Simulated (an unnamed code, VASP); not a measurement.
# Cross-check of CuAgOF between VASP and the unnamed code

Wanted: the spread between two codes on one cell, functional and k mesh. The cell is invented: As first built, before any earlier steps moved the atoms (in the runner's words): it takes the LiCuOF structure with some of its atoms replaced by other elements, volume scaled by an estimate. It may not be a known or stable phase. The cell is taken from a series of runs on this material, whose earlier steps may have relaxed, scaled, displaced or heated it; both programs get it as it stands.

Main program and level: unnamed code; plane waves, with VASP 6.6.1 beside it; electric field gradients at PBE.

## 1. Starting point

Symmetry: P4/mmm, No. 123, tetragonal system. Conventional cell: a = 3.253 Å, b = 3.253 Å, c = 4.677 Å, α = 90.00°, β = 90.00°, γ = 90.00°. Nearest to Ag lie 4 F at 2.30 Å and 2 O at 2.34 Å. Nearest to Cu lie 4 O at 2.30 Å and 2 F at 2.34 Å. F has 4 Ag at 2.30 Å and 2 Cu at 2.34 Å nearest. Nearest to O lie 4 Cu at 2.30 Å and 2 Ag at 2.34 Å. As first built, before any earlier steps moved the atoms (in the runner's words): sites of the LiCuOF structure (space group 123) filled with other elements, volume scaled by an estimate. Farther neighbours and most contacts between anions are not listed.

## 2. VASP: electric field gradients, PBE

Field gradients test the density near the nuclei, where the PAW reconstruction matters most.

Lines of VASP's logs that name or quote its potential files are left out.

Contents of INCAR:

```
SYSTEM = CuAgOF
PREC = Accurate
ENCUT = 790
EDIFF = 1E-06
NELM = 100
ISMEAR = 0
SIGMA = 0.05
LREAL = .FALSE.
ALGO = Normal
GGA = PE
NBANDS = 31
LASPH = .TRUE.
LORBIT = 11
LWAVE = .FALSE.
LCHARG = .FALSE.
KPAR = 2
ISIF = 2
LEFG = .TRUE.
```

Contents of POSCAR:

```
CuAgOF
1.0
    3.2526161501      0.0000000000      0.0000000000
    0.0000000000      3.2526161501      0.0000000000
    0.0000000000      0.0000000000      4.6770524075
Ag Cu F O
1 1 1 1
Direct
    0.5000000000      0.5000000000      0.5000000000
    0.0000000000      0.0000000000      0.0000000000
    0.0000000000      0.0000000000      0.5000000000
    0.5000000000      0.5000000000      0.0000000000
```

Contents of KPOINTS:

```
Automatic mesh
0
Gamma
7 7 5
0 0 0
```

PAW data sets: Ag_sv_GW, Cu_sv_GW, F_GW and O_GW (PBE family, release 64).

Run with:

```sh
> mpirun -np 2 vasp_std
```

Numbers of over 12 decimals in the logs are rounded to 6 here.

Output:

```text
[banner, memory and clock lines left out]
running    2 mpi-ranks, on    1 nodes
 distrk:  each k-point on    1 cores,    2 groups
 distr:  one band on    1 cores,    1 groups

 POSCAR found type information on POSCAR AgCuF O
 POSCAR found :  4 types and       4 ions
 LDA part: xc-table for (Slater+PW92), standard interpolation
 POSCAR, INCAR and KPOINTS ok, starting setup
 FFT: planning ... GRIDC
 FFT: planning ... GRID_SOFT
 FFT: planning ... GRID
 WAVECAR not read
 entering main loop
       N       E                     dE             d eps       ncg     rms          rms(c)
DAV:   1     0.108864865715E+04    0.10886E+04   -0.38713E+04  2759   0.476E+03
DAV:   2     0.934410096575E+02   -0.99521E+03   -0.96248E+03  2782   0.146E+03
DAV:   3    -0.119176176395E+02   -0.10536E+03   -0.10254E+03  3257   0.428E+02
DAV:   4    -0.186728440767E+02   -0.67552E+01   -0.66349E+01  3108   0.110E+02
DAV:   5    -0.189915152241E+02   -0.31867E+00   -0.31742E+00  2784   0.222E+01    0.154E+01
DAV:   6    -0.161695727800E+02    0.28219E+01   -0.37508E+01  3160   0.169E+02    0.129E+01
DAV:   7    -0.134224685410E+02    0.27471E+01   -0.98888E+00  3352   0.110E+02    0.664E+00
DAV:   8    -0.133383262228E+02    0.84142E-01   -0.36353E+00  3168   0.909E+01    0.560E+00
DAV:   9    -0.130441249660E+02    0.29420E+00   -0.66959E-01  3400   0.314E+01    0.168E+00
DAV:  10    -0.130468624194E+02   -0.27375E-02   -0.13132E-01  3417   0.990E+00    0.150E+00
DAV:  11    -0.130153794715E+02    0.31483E-01   -0.92632E-02  3264   0.115E+01    0.385E-01
DAV:  12    -0.130139326743E+02    0.14468E-02   -0.99383E-03  3539   0.213E+00    0.325E-01
DAV:  13    -0.130134805052E+02    0.45217E-03   -0.22256E-03  3374   0.125E+00    0.987E-02
DAV:  14    -0.130134033737E+02    0.77131E-04   -0.23834E-04  3349   0.479E-01    0.336E-02
DAV:  15    -0.130133984411E+02    0.49327E-05   -0.32862E-05  3300   0.140E-01    0.852E-03
DAV:  16    -0.130133982301E+02    0.21101E-06   -0.16591E-06  1565   0.594E-02
ion   1
     0.0000000    -0.0000000     0.0000000    -7.8791215    -0.0000000     0.0000000
     0.0000553    -0.0000000     0.0000000    -7.8791214    -0.0000000     0.0000000
     0.0000762    -0.0000000     0.0000000    -7.8791213    -0.0000000     0.0000000
     0.0001049    -0.0000000     0.0000000    -7.8791211    -0.0000000     0.0000000
     0.0001445    -0.0000000     0.0000000    -7.8791207    -0.0000000     0.0000000

     0.0000000     0.0000000     0.0000000   -37.8549441    -0.0000000     0.0000000
     0.0000553     0.0000000     0.0000000   -37.8615656    -0.0000000     0.0000000
     0.0000762     0.0000000     0.0000000   -37.8652062    -0.0000000     0.0000000
     0.0001049     0.0000000     0.0000000   -37.8710705    -0.0000000     0.0000000
     0.0001445     0.0000000     0.0000000   -37.8804790    -0.0000000     0.0000000

ion   2
     0.0000000     0.0000000     0.0000000    11.8032392    -0.0000000     0.0000000
     0.0000464     0.0000000     0.0000000    11.8032390    -0.0000000     0.0000000
     0.0000639     0.0000000     0.0000000    11.8032389    -0.0000000     0.0000000
     0.0000880     0.0000000     0.0000000    11.8032388    -0.0000000     0.0000000
     0.0001211     0.0000000     0.0000000    11.8032384    -0.0000000     0.0000000

     0.0000000     0.0000000     0.0000000    57.9542163    -0.0000000     0.0000000
     0.0000464     0.0000000     0.0000000    57.9553966    -0.0000000     0.0000000
     0.0000639     0.0000000     0.0000000    57.9561133    -0.0000000     0.0000000
     0.0000880     0.0000000     0.0000000    57.9573079    -0.0000000     0.0000000
     0.0001211     0.0000000     0.0000000    57.9592897    -0.0000000     0.0000000

ion   3
     0.0000000     0.0000000    -0.0000000     2.3218455     0.0000000     0.0000000
     0.0000310     0.0000000    -0.0000000     2.3218455     0.0000000     0.0000000
     0.0000427     0.0000000    -0.0000000     2.3218454     0.0000000     0.0000000
     0.0000588     0.0000000    -0.0000000     2.3218454     0.0000000     0.0000000
     0.0000810     0.0000000    -0.0000000     2.3218453     0.0000000     0.0000000

     0.0000000     0.0000000    -0.0000000     8.0343497     0.0000000     0.0000000
     0.0000310     0.0000000    -0.0000000     8.0343466     0.0000000     0.0000000
     0.0000427     0.0000000    -0.0000000     8.0343445     0.0000000     0.0000000
     0.0000588     0.0000000    -0.0000000     8.0343410     0.0000000     0.0000000
     0.0000810     0.0000000    -0.0000000     8.0343352     0.0000000     0.0000000

ion   4
     0.0000000     0.0000000     0.0000000    -2.8537110     0.0000000    -0.0000000
     0.0000293     0.0000000     0.0000000    -2.8537110     0.0000000    -0.0000000
     0.0000403     0.0000000     0.0000000    -2.8537109     0.0000000    -0.0000000
     0.0000555     0.0000000     0.0000000    -2.8537109     0.0000000    -0.0000000
     0.0000765     0.0000000     0.0000000    -2.8537108     0.0000000    -0.0000000

     0.0000000     0.0000000     0.0000000    -7.9336858     0.0000000    -0.0000000
     0.0000293     0.0000000     0.0000000    -7.9336839     0.0000000    -0.0000000
     0.0000403     0.0000000     0.0000000    -7.9336826     0.0000000    -0.0000000
     0.0000555     0.0000000     0.0000000    -7.9336804     0.0000000    -0.0000000
     0.0000765     0.0000000     0.0000000    -7.9336767     0.0000000    -0.0000000

   1 F= -.13013398E+02 E0= -.13010288E+02  d E =-.622028E-02
```

Parts of OUTCAR (step 2):

```text
ion  position               nearest neighbor table
   1  0.500  0.500  0.500-
   2  0.000  0.000  0.000-   4 2.30   4 2.30   4 2.30   4 2.30
   3  0.000  0.000  0.500-
   4  0.500  0.500  0.000-   2 2.30   2 2.30   2 2.30   2 2.30

  LATTYP: Found a simple tetragonal cell.
 ALAT       =     3.2526161501
 C/A-ratio  =     1.4379355545

 Subroutine GETGRP returns: Found 16 space group operations
 (whereof 16 operations were pure point group operations)

The static configuration has the point symmetry D_4h.

 Found     30 irreducible k-points:

   k-points           NKPTS =     30   k-points in BZ     NKDIM =     30   number of bands    NBANDS=     31

   dimension x,y,z NGX =    30 NGY =   30 NGZ =   48
   dimension x,y,z NGXF=    60 NGYF=   60 NGZF=   96

   ENCUT  =  790.0 eV  58.06 Ry    7.62 a.u.   7.45  7.45 10.72*2*pi/ulx,y,z

   NELECT =      51.0000    total number of electrons

 k-points in reciprocal lattice and weights: Automatic mesh
   0.00000000  0.00000000  0.00000000       0.004
   0.14285714  0.00000000  0.00000000       0.016
   0.28571429  0.00000000  0.00000000       0.016
   0.42857143  0.00000000  0.00000000       0.016
   0.14285714  0.14285714  0.00000000       0.016
   0.28571429  0.14285714  0.00000000       0.033
   0.42857143  0.14285714  0.00000000       0.033
   0.28571429  0.28571429  0.00000000       0.016
   0.42857143  0.28571429  0.00000000       0.033
[...]
0.42857143  0.28571429  0.40000000       0.065
   0.42857143  0.42857143  0.40000000       0.033

 average (electrostatic) potential at core
       1 -87.6425       2 -90.9979       3-111.1067       4 -70.8635

 E-fermi :   4.3994

 k-point     1 :       0.0000    0.0000    0.0000
  band No.  band energies     occupation
    ...
     23       3.0784      2.00000
     24       3.2439      2.00000
     25       3.3430      2.00000
     26       3.3430      2.00000
     27       4.1245      2.00000
     28       9.3211      0.00000
     29      12.1723      0.00000
     30      16.5618      0.00000
     31      17.9420      0.00000

 k-point     2 :       0.1429    0.0000    0.0000
  band No.  band energies     occupation
    ...
     22       2.8430      2.00000
     23       3.3145      2.00000
     24       3.3296      2.00000
     25       3.3998      2.00000
     26       3.5882      2.00000
     27       4.9687      0.00000
     28       9.7488      0.00000
     29      12.2872      0.00000
     30      15.0019      0.00000
     31      17.8142      0.00000

 k-point     3 :       0.2857    0.0000    0.0000
  band No.  band energies     occupation
    ...
     22       3.2971      2.00000
     23       3.3806      2.00000
     24       3.4396      2.00000
     25       3.5255      2.00000
     26       4.3313      1.94593
     27       6.5069      0.00000
     28      10.7663      0.00000
     29      12.6632      0.00000
     30      12.8662      0.00000
     31      16.5033      0.00000

  Total       -0.1981939     -0.1981939     -0.2295970      0.0000000      0.0000000      0.0000000
  in kB       -6.4174571     -6.4174571     -7.4342796      0.0000000      0.0000000      0.0000000
  external PRESSURE =      -6.7563980 kB  Pullay stress =       0.0000000 kB

  energy-cutoff  :      790.00
  volume of cell :       49.48
      direct lattice vectors                 reciprocal lattice vectors
     3.252616150  0.000000000  0.000000000     0.307444824  0.000000000  0.000000000
     0.000000000  3.252616150  0.000000000     0.000000000  0.307444824  0.000000000
     0.000000000  0.000000000  4.677052407     0.000000000  0.000000000  0.213809877

 POSITION                                       TOTAL-FORCE (eV/Angst)
 -----------------------------------------------------------------------------------
      1.62631      1.62631      2.33853         0.000000      0.000000      0.000000
      0.00000      0.00000      0.00000         0.000000      0.000000      0.000000
      0.00000      0.00000      2.33853         0.000000      0.000000      0.000000
      1.62631      1.62631      0.00000         0.000000      0.000000      0.000000
 -----------------------------------------------------------------------------------
    total drift:                                0.000000      0.000000      0.000000

  FREE ENERGIE OF THE ION-ELECTRON SYSTEM (eV)
  ---------------------------------------------------
  free  energy   TOTEN  =       -13.0133982301 eV

  energy  without entropy=      -13.0071779468  energy(sigma->0) =      -13.01028809

 Electric field gradients after diagonalization (V/A^2)
 (convention: |V_zz| > |V_xx| > |V_yy|)
----------------------------------------------------------------------
 ion       V_xx      V_yy      V_zz     asymmetry (V_yy - V_xx)/ V_zz
----------------------------------------------------------------------
   1     -23.400   -23.400    46.801       0.000
   2      36.076    36.076   -72.152       0.000
   3       5.413     5.413   -10.826       0.000
   4      -5.153    -5.153    10.306       0.000
----------------------------------------------------------------------

 total charge
# of ion       s       p       d       f       tot
--------------------------------------------------
    1        2.090   6.021   8.592   0.011  16.715
    2        2.151   6.157   8.979   0.003  17.291
    3        1.683   4.094   0.000   0.000   5.778
    4        1.559   3.217   0.000   0.000   4.776
--------------------------------------------------
tot          7.483  19.490  17.571   0.014  44.559

[... 3 further parts left out ...]
```

This run has no spin polarisation, so a moment on Cu, if there is one, isn't seen. Its electron count is odd, so without a moment it is a metal by construction. Oxides and halides of Cu are often magnetic insulators, and a metal at this level, without U or exact exchange, may be an artefact.

[end of part 1 of 2]

[Lines on the potential files, build, host, timing and source positions are cut from VASP's logs without a mark.]

[Logs are printed without paths, hosts, clocks, repeated set-up lines and the standing remarks that a program may print on its own settings, such as how far it seeks lower states.]

[Hosts, paths, dates, database ids (printed as entryN), source tags and the programs' standing remarks are cut or masked in the printed files.]
